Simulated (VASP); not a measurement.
# TaO3 (P4/mmm) in VASP: single point with PBEsol

Aim: the single point of TaO3 with PBEsol.

Everything below comes from runs of VASP 6.6.1. Logs are shortened: lines on timing, memory, paths and dates and some standing lists are left out, and cuts for length are marked.

**1. The cell of the first run**

Symmetry: P4/mmm, No. 123, tetragonal system. Conventional cell: a = 3.495 Å, b = 3.495 Å, c = 4.942 Å, α = 90.00°, β = 90.00°, γ = 90.00°. Within 2.3 Å of Ta (site symmetry 4/mmm) lie 4 O at 1.75 Å. Within 2.3 Å of O (site symmetry mmm) lie 2 Ta at 1.75 Å. O (site symmetry 4/mmm) has 2 Ta at 2.47 Å and 8 O at 3.03 Å within 3.3 Å.

**2. Single point, PBEsol, collinear spin, ferromagnetic start**

The input, INCAR:

```
  PREC = Accurate
  ENCUT = 520
  EDIFF = 1E-6
  ISMEAR = 0
  SIGMA = 0.15
  LREAL = F
  LASPH = T
  NELM = 150
  ALGO = Normal
  ISIF = 2
  LWAVE = F
  LCHARG = F
  ISPIN = 2
  MAGMOM = 0 0.2 0.2 0.2
  LORBIT = 11
  LMAXMIX = 4
  GGA = PS
  NBANDS = 26
```

The input, KPOINTS:

```
Automatic mesh
0
Gamma
  14 14 14
```

The input, POSCAR:

```
TaO3
1.0
    3.4953901144      0.0000000000      0.0000000000
    0.0000000000      3.4953901144      0.0000000000
    0.0000000000      0.0000000000      4.9424816218
Ta O
1 3
Direct
    0.5000000000      0.5000000000      0.5000000000
    0.0000000000      0.5000000000      0.5000000000
    0.5000000000      0.5000000000      0.0000000000
    0.5000000000      0.0000000000      0.5000000000
```

Potentials or basis: VASP PAW PBE potentials, release 64 (Ta_pv, O).

Started as:

```
> cat potpaw_PBE.64/Ta_pv/POTCAR potpaw_PBE.64/O/POTCAR > POTCAR
> mpirun -np 1 vasp_std > vasp.out
```

OUTCAR:

```text
PREC = Accurate
   ENCUT = 520
   EDIFF = 1E-6
   ISMEAR = 0
   LREAL = F
   LASPH = T
   NELM = 150
   ISIF = 2
   ISPIN = 2
   LORBIT = 11
   GGA = PS

 ion  position               nearest neighbor table
   1  0.500  0.500  0.500-   2 1.75   4 1.75   4 1.75   2 1.75   3 2.47   3 2.47
   2  0.000  0.500  0.500-   1 1.75   1 1.75
   3  0.500  0.500  0.000-   1 2.47   1 2.47
   4  0.500  0.000  0.500-   1 1.75   1 1.75

  LATTYP: Found a simple tetragonal cell.
 ALAT       =     3.4953901144
 C/A-ratio  =     1.4140000000

  Lattice vectors:

 A1 = (   3.4953901144,   0.0000000000,   0.0000000000)
 A2 = (   0.0000000000,   3.4953901144,   0.0000000000)
 A3 = (   0.0000000000,   0.0000000000,   4.9424816218)

Analysis of symmetry for initial positions (statically):
=====================================================================
 Subroutine PRICEL returns:
 Original cell was already a primitive cell.

 Routine SETGRP: Setting up the symmetry group for a
 simple tetragonal supercell.

 Subroutine GETGRP returns: Found 16 space group operations
 (whereof 16 operations were pure point group operations)
 out of a pool of 16 trial point group operations.

The static configuration has the point symmetry D_4h.

Analysis of symmetry for dynamics (positions and initial velocities):
=====================================================================
 Subroutine PRICEL returns:
 Original cell was already a primitive cell.

 Routine SETGRP: Setting up the symmetry group for a
 simple tetragonal supercell.

 Subroutine GETGRP returns: Found 16 space group operations
 (whereof 16 operations were pure point group operations)
 out of a pool of 16 trial point group operations.

The dynamic configuration has the point symmetry D_4h.

Analysis of structural, dynamic, and magnetic symmetry:
=====================================================================
 Subroutine PRICEL returns:
 Original cell was already a primitive cell.

 Routine SETGRP: Setting up the symmetry group for a
 simple tetragonal supercell.

 Subroutine GETGRP returns: Found 16 space group operations
 (whereof 16 operations were pure point group operations)
 out of a pool of 16 trial point group operations.

The overall configuration has the point symmetry D_4h.

 Subroutine INISYM returns: Found 16 space group operations
 (whereof 16 operations are pure point group operations),
 and found     1 'primitive' translations

----------------------------------------------------------------------------------------

                                     Primitive cell

  volume of cell :      60.3860

  direct lattice vectors                    reciprocal lattice vectors
     3.495390114  0.000000000  0.000000000     0.286091099  0.000000000  0.000000000
     0.000000000  3.495390114  0.000000000     0.000000000  0.286091099  0.000000000
     0.000000000  0.000000000  4.942481622     0.000000000  0.000000000  0.202327510

  length of vectors
     3.495390114  3.495390114  4.942481622     0.286091099  0.286091099  0.202327510

  position of ions in fractional coordinates (direct lattice)
     0.500000000  0.500000000  0.500000000
     0.000000000  0.500000000  0.500000000
     0.500000000  0.500000000  0.000000000
     0.500000000  0.000000000  0.500000000

  ion indices of the primitive-cell ions
   primitive index   ion index
                 1           1
                 2           2
                 3           3
                 4           4

----------------------------------------------------------------------------------------

 KPOINTS: Automatic mesh

Automatic generation of k-mesh.
 Grid dimensions read from file:
 generate k-points for:   14   14   14

 Generating k-lattice:

  Cartesian coordinates                     Fractional coordinates (reciprocal lattice)
     0.020435079  0.000000000  0.000000000     0.071428571  0.000000000  0.000000000
     0.000000000  0.020435079  0.000000000     0.000000000  0.071428571  0.000000000
     0.000000000  0.000000000  0.014451965     0.000000000  0.000000000  0.071428571

  Length of vectors
     0.020435079  0.020435079  0.014451965

  Shift w.r.t. Gamma in fractional coordinates (k-lattice)
     0.000000000  0.000000000  0.000000000

 Subroutine IBZKPT returns following result:
 ===========================================

 Found    288 irreducible k-points:

 Following reciprocal coordinates:
            Coordinates               Weight
  0.000000  0.000000  0.000000      1.000000
  0.071429  0.000000  0.000000      4.000000
  0.142857  0.000000  0.000000      4.000000
  0.214286  0.000000  0.000000      4.000000
  0.285714  0.000000  0.000000      4.000000
  0.357143  0.000000  0.000000      4.000000
[... 16 lines left out ...]
  0.285714  0.214286  0.000000      8.000000
  0.357143  0.214286  0.000000      8.000000
 [... further k-points ...]
   k-points           NKPTS =    288   k-points in BZ     NKDIM =    288   number of bands    NBANDS=     26
   number of dos      NEDOS =    301   number of ions     NIONS =      4
   total plane-waves  NPLWV =  31360
   dimension x,y,z NGX =    28 NGY =   28 NGZ =   40
   dimension x,y,z NGXF=    56 NGYF=   56 NGZF=   80
   ions per type =               1   3
   NGX,Y,Z   is equivalent  to a cutoff of  13.32, 13.32, 13.45 a.u.
   NGXF,Y,Z  is equivalent  to a cutoff of  26.63, 26.63, 26.91 a.u.
 SYSTEM =  unknown system
   PREC   = accura    normal or accurate (medium, high low for compatibility)
   ISTART =      0    job   : 0-new  1-cont  2-samecut
   ICHARG =      2    charge: 1-file 2-atom 10-const
   ISPIN  =      2    spin polarized calculation?
   LNONCOLLINEAR =      F non collinear calculations
   LSORBIT =      F    spin-orbit coupling
   LASPH  =      T    aspherical Exc in radial PAW
   ENCUT  =  520.0 eV  38.22 Ry    6.18 a.u.   6.50  6.50  9.19*2*pi/ulx,y,z
   NELM   =    150;   NELMIN=  2; NELMDL= -5     # of ELM steps
   EDIFF  = 0.1E-05   stopping-criterion for ELM
   LREAL  =      F    real-space projection
   EDIFFG = 0.1E-04   stopping-criterion for IOM
   NSW    =      0    number of steps for IOM
   IBRION =     -1    ionic relax: 0-MD 1-quasi-New 2-CG
   NFREE  =      0    steps in history (QN), initial steepest desc. (CG)
   ISIF   =      2    stress and relaxation
   ISYM   =      2    0-nonsym 1-usesym 2-fastsym
   POTIM  = 0.5000    time-step for ionic-motion
   TEBEG  =    0.0;   TEEND  =   0.0 temperature during run
   PSTRESS=    0.0 pullay stress
   NELECT =      29.0000    total number of electrons
   NUPDOWN=      -1.0000    fix difference up-down
   EMIN   =  10.00;   EMAX   =-10.00  energy-range for DOS
   EFERMI =   0.00;   METHOD = LEGACY
   ISMEAR =     0;   SIGMA  =   0.15  broadening in eV -4-tet -1-fermi 0-gaus
   EFERMI_NEDOS =   21; number of points for ismear=-14 and -15
   IALGO  =     38    algorithm
   IMIX   =      4    mixing-type and parameters
     AMIX     =   0.40;   BMIX     =  1.00
     AMIX_MAG =   1.60;   BMIX_MAG =  1.00
  volume/ion in A,a.u.               =      15.10       101.88
  Fermi-wavevector in a.u.,A,eV,Ry     =   1.282022  2.422670 22.362258  1.643580
  Thomas-Fermi vector in A             =   2.414358
   LORBIT       =     11    0 simple, 1 ext, 2 COOP (PROOUT), +10 PAW based schemes
   GGA     = PS    functional components
   LHFCALC =     F    Hartree Fock is set to
   AEXX    =    0.0000 exact exchange contribution
   IVDW    =     0    specifies the selected vdW correction
   LEPSILON=     F    determine dielectric tensor
   LRPA    =     F    only Hartree local field effects (RPA)
 spin polarized calculation
 Gauss-broadening in eV      SIGMA  =   0.15
  energy-cutoff  :      520.00
  volume of cell :       60.39
 maximum number of plane-waves:      1666
 NGX is ok and might be reduce to    28
   NGX = 13   NGY = 13   NGZ = 19

 number of electron      28.9999991 magnetization       0.9739902

 Free energy of the ion-electron system (eV)
  ---------------------------------------------------
  ext. energy  EPLUGINS =         0.00000000
  ---------------------------------------------------
  free energy    TOTEN  =       -31.98205754 eV

  energy without entropy =      -31.94073574  energy(sigma->0) =      -31.96139664

 E-fermi :  -0.1224     XC(G=0):  -9.3261

 val. band max:       -0.1248334088   @ k =   0.4286   0.3571   0.3571
 cond. band min:      -0.1223843334   @ k =   0.3571   0.3571   0.3571
 fundamental gap:      0.0024490754
 Fermi energy:        -0.1224025364

 spin component 1

 k-point     1 :       0.0000    0.0000    0.0000
  band No.  band energies     occupation
      1     -34.3257      1.00000
      2     -34.3257      1.00000
      3     -33.9026      1.00000
      4     -19.2831      1.00000
      5     -18.8322      1.00000
      6     -16.7673      1.00000
[... 18 lines left out ...]
     25      14.3764      0.00000
     26      16.6728      0.00000
[... 644 lines left out ...]
      4     -17.9484      1.00000
      5     -16.7076      1.00000
      6     -16.4572      1.00000
[... 18 lines left out ...]
     25      14.8296      0.00000
     26      15.7318      0.00000

 [... further k-points ...]

 spin component 2

 k-point     1 :       0.0000    0.0000    0.0000
  band No.  band energies     occupation
      1     -34.3355      1.00000
      2     -34.3355      1.00000
      3     -33.9320      1.00000
      4     -19.2406      1.00000
      5     -18.7922      1.00000
      6     -15.3243      1.00000
[... 18 lines left out ...]
     25      14.3812      0.00000
     26      16.9506      0.00000
[... 644 lines left out ...]
      4     -17.9042      1.00000
      5     -16.4432      1.00000
      6     -15.2259      1.00000
[... 18 lines left out ...]
     25      14.9392      0.00000
     26      15.8180      0.00000

 [... further k-points ...]

------------------------ aborting loop because EDIFF is reached ----------------------------------------

  FORCE on cell =-STRESS in cart. coord.  units (eV):
  Direction    XX          YY          ZZ          XY          YZ          ZX
  --------------------------------------------------------------------------------------
  -------------------------------------------------------------------------------------
  Total       32.7274180     32.7274180    -10.5666655      0.0000000      0.0000000      0.0000000
  in kB      868.3322974    868.3322974   -280.3574951      0.0000000      0.0000000      0.0000000
  external PRESSURE =     485.4356999 kB  Pullay stress =       0.0000000 kB

 VOLUME and BASIS-vectors are now :
 -----------------------------------------------------------------------------
  energy-cutoff  :      520.00
  volume of cell :       60.39
      direct lattice vectors                 reciprocal lattice vectors
     3.495390114  0.000000000  0.000000000     0.286091099  0.000000000  0.000000000
     0.000000000  3.495390114  0.000000000     0.000000000  0.286091099  0.000000000
     0.000000000  0.000000000  4.942481622     0.000000000  0.000000000  0.202327510

 POSITION                                       TOTAL-FORCE (eV/Angst)
 -----------------------------------------------------------------------------------
      1.74770      1.74770      2.47124         0.000000      0.000000      0.000000
      0.00000      1.74770      2.47124         0.000000      0.000000      0.000000
      1.74770      1.74770      0.00000         0.000000      0.000000      0.000000
      1.74770      0.00000      2.47124         0.000000      0.000000      0.000000
 -----------------------------------------------------------------------------------
    total drift:                                0.000000      0.000000      0.000000

  FREE ENERGIE OF THE ION-ELECTRON SYSTEM (eV)
  ---------------------------------------------------
  free  energy   TOTEN  =       -31.9820575394 eV

  energy  without entropy=      -31.9407357374  energy(sigma->0) =      -31.96139664

 total charge

# of ion       s       p       d       tot
------------------------------------------
    1        0.413   6.601   2.503   9.517
    2        1.606   3.678   0.000   5.284
    3        1.579   3.146   0.000   4.725
    4        1.606   3.678   0.000   5.284
--------------------------------------------------
tot          5.205  17.103   2.503  24.811

 magnetization (x)

# of ion       s       p       d       tot
------------------------------------------
    1       -0.005  -0.000  -0.024  -0.030
    2        0.000   0.025   0.000   0.025
    3        0.010   0.751   0.000   0.761
    4        0.000   0.025   0.000   0.025
--------------------------------------------------
tot          0.005   0.800  -0.024   0.781
```

Run time: 20 min. Hardware: 1 thread of Oxide Virtual Turin-like, shared host; peak memory 0.64 GiB.

Results:

```yaml
Free_energy: -31.9821 eV
Pressure: 48.5 GPa
Band_gap_on_the_k_mesh: zero (filled and empty bands overlap)
Net_moment: 0.97 μB per cell
Site_moments: Ta -0.03; O +0.03, +0.76 (each value once) μB
Valence_electrons_inside_the_program's_atomic_spheres: Ta 9.52; O 5.28, 4.72 (each value once)
```

Stress tensor (GPa, compression positive):
```
 86.83   0.00   0.00
  0.00  86.83   0.00
  0.00   0.00 -28.04
```

Caveat: the stress differs along the axes, from -28 to 87 GPa; the PAW data sets were made with another functional, which shifts forces and pressure a little; spin-orbit coupling is left out, which moves the levels of the heavy elements.
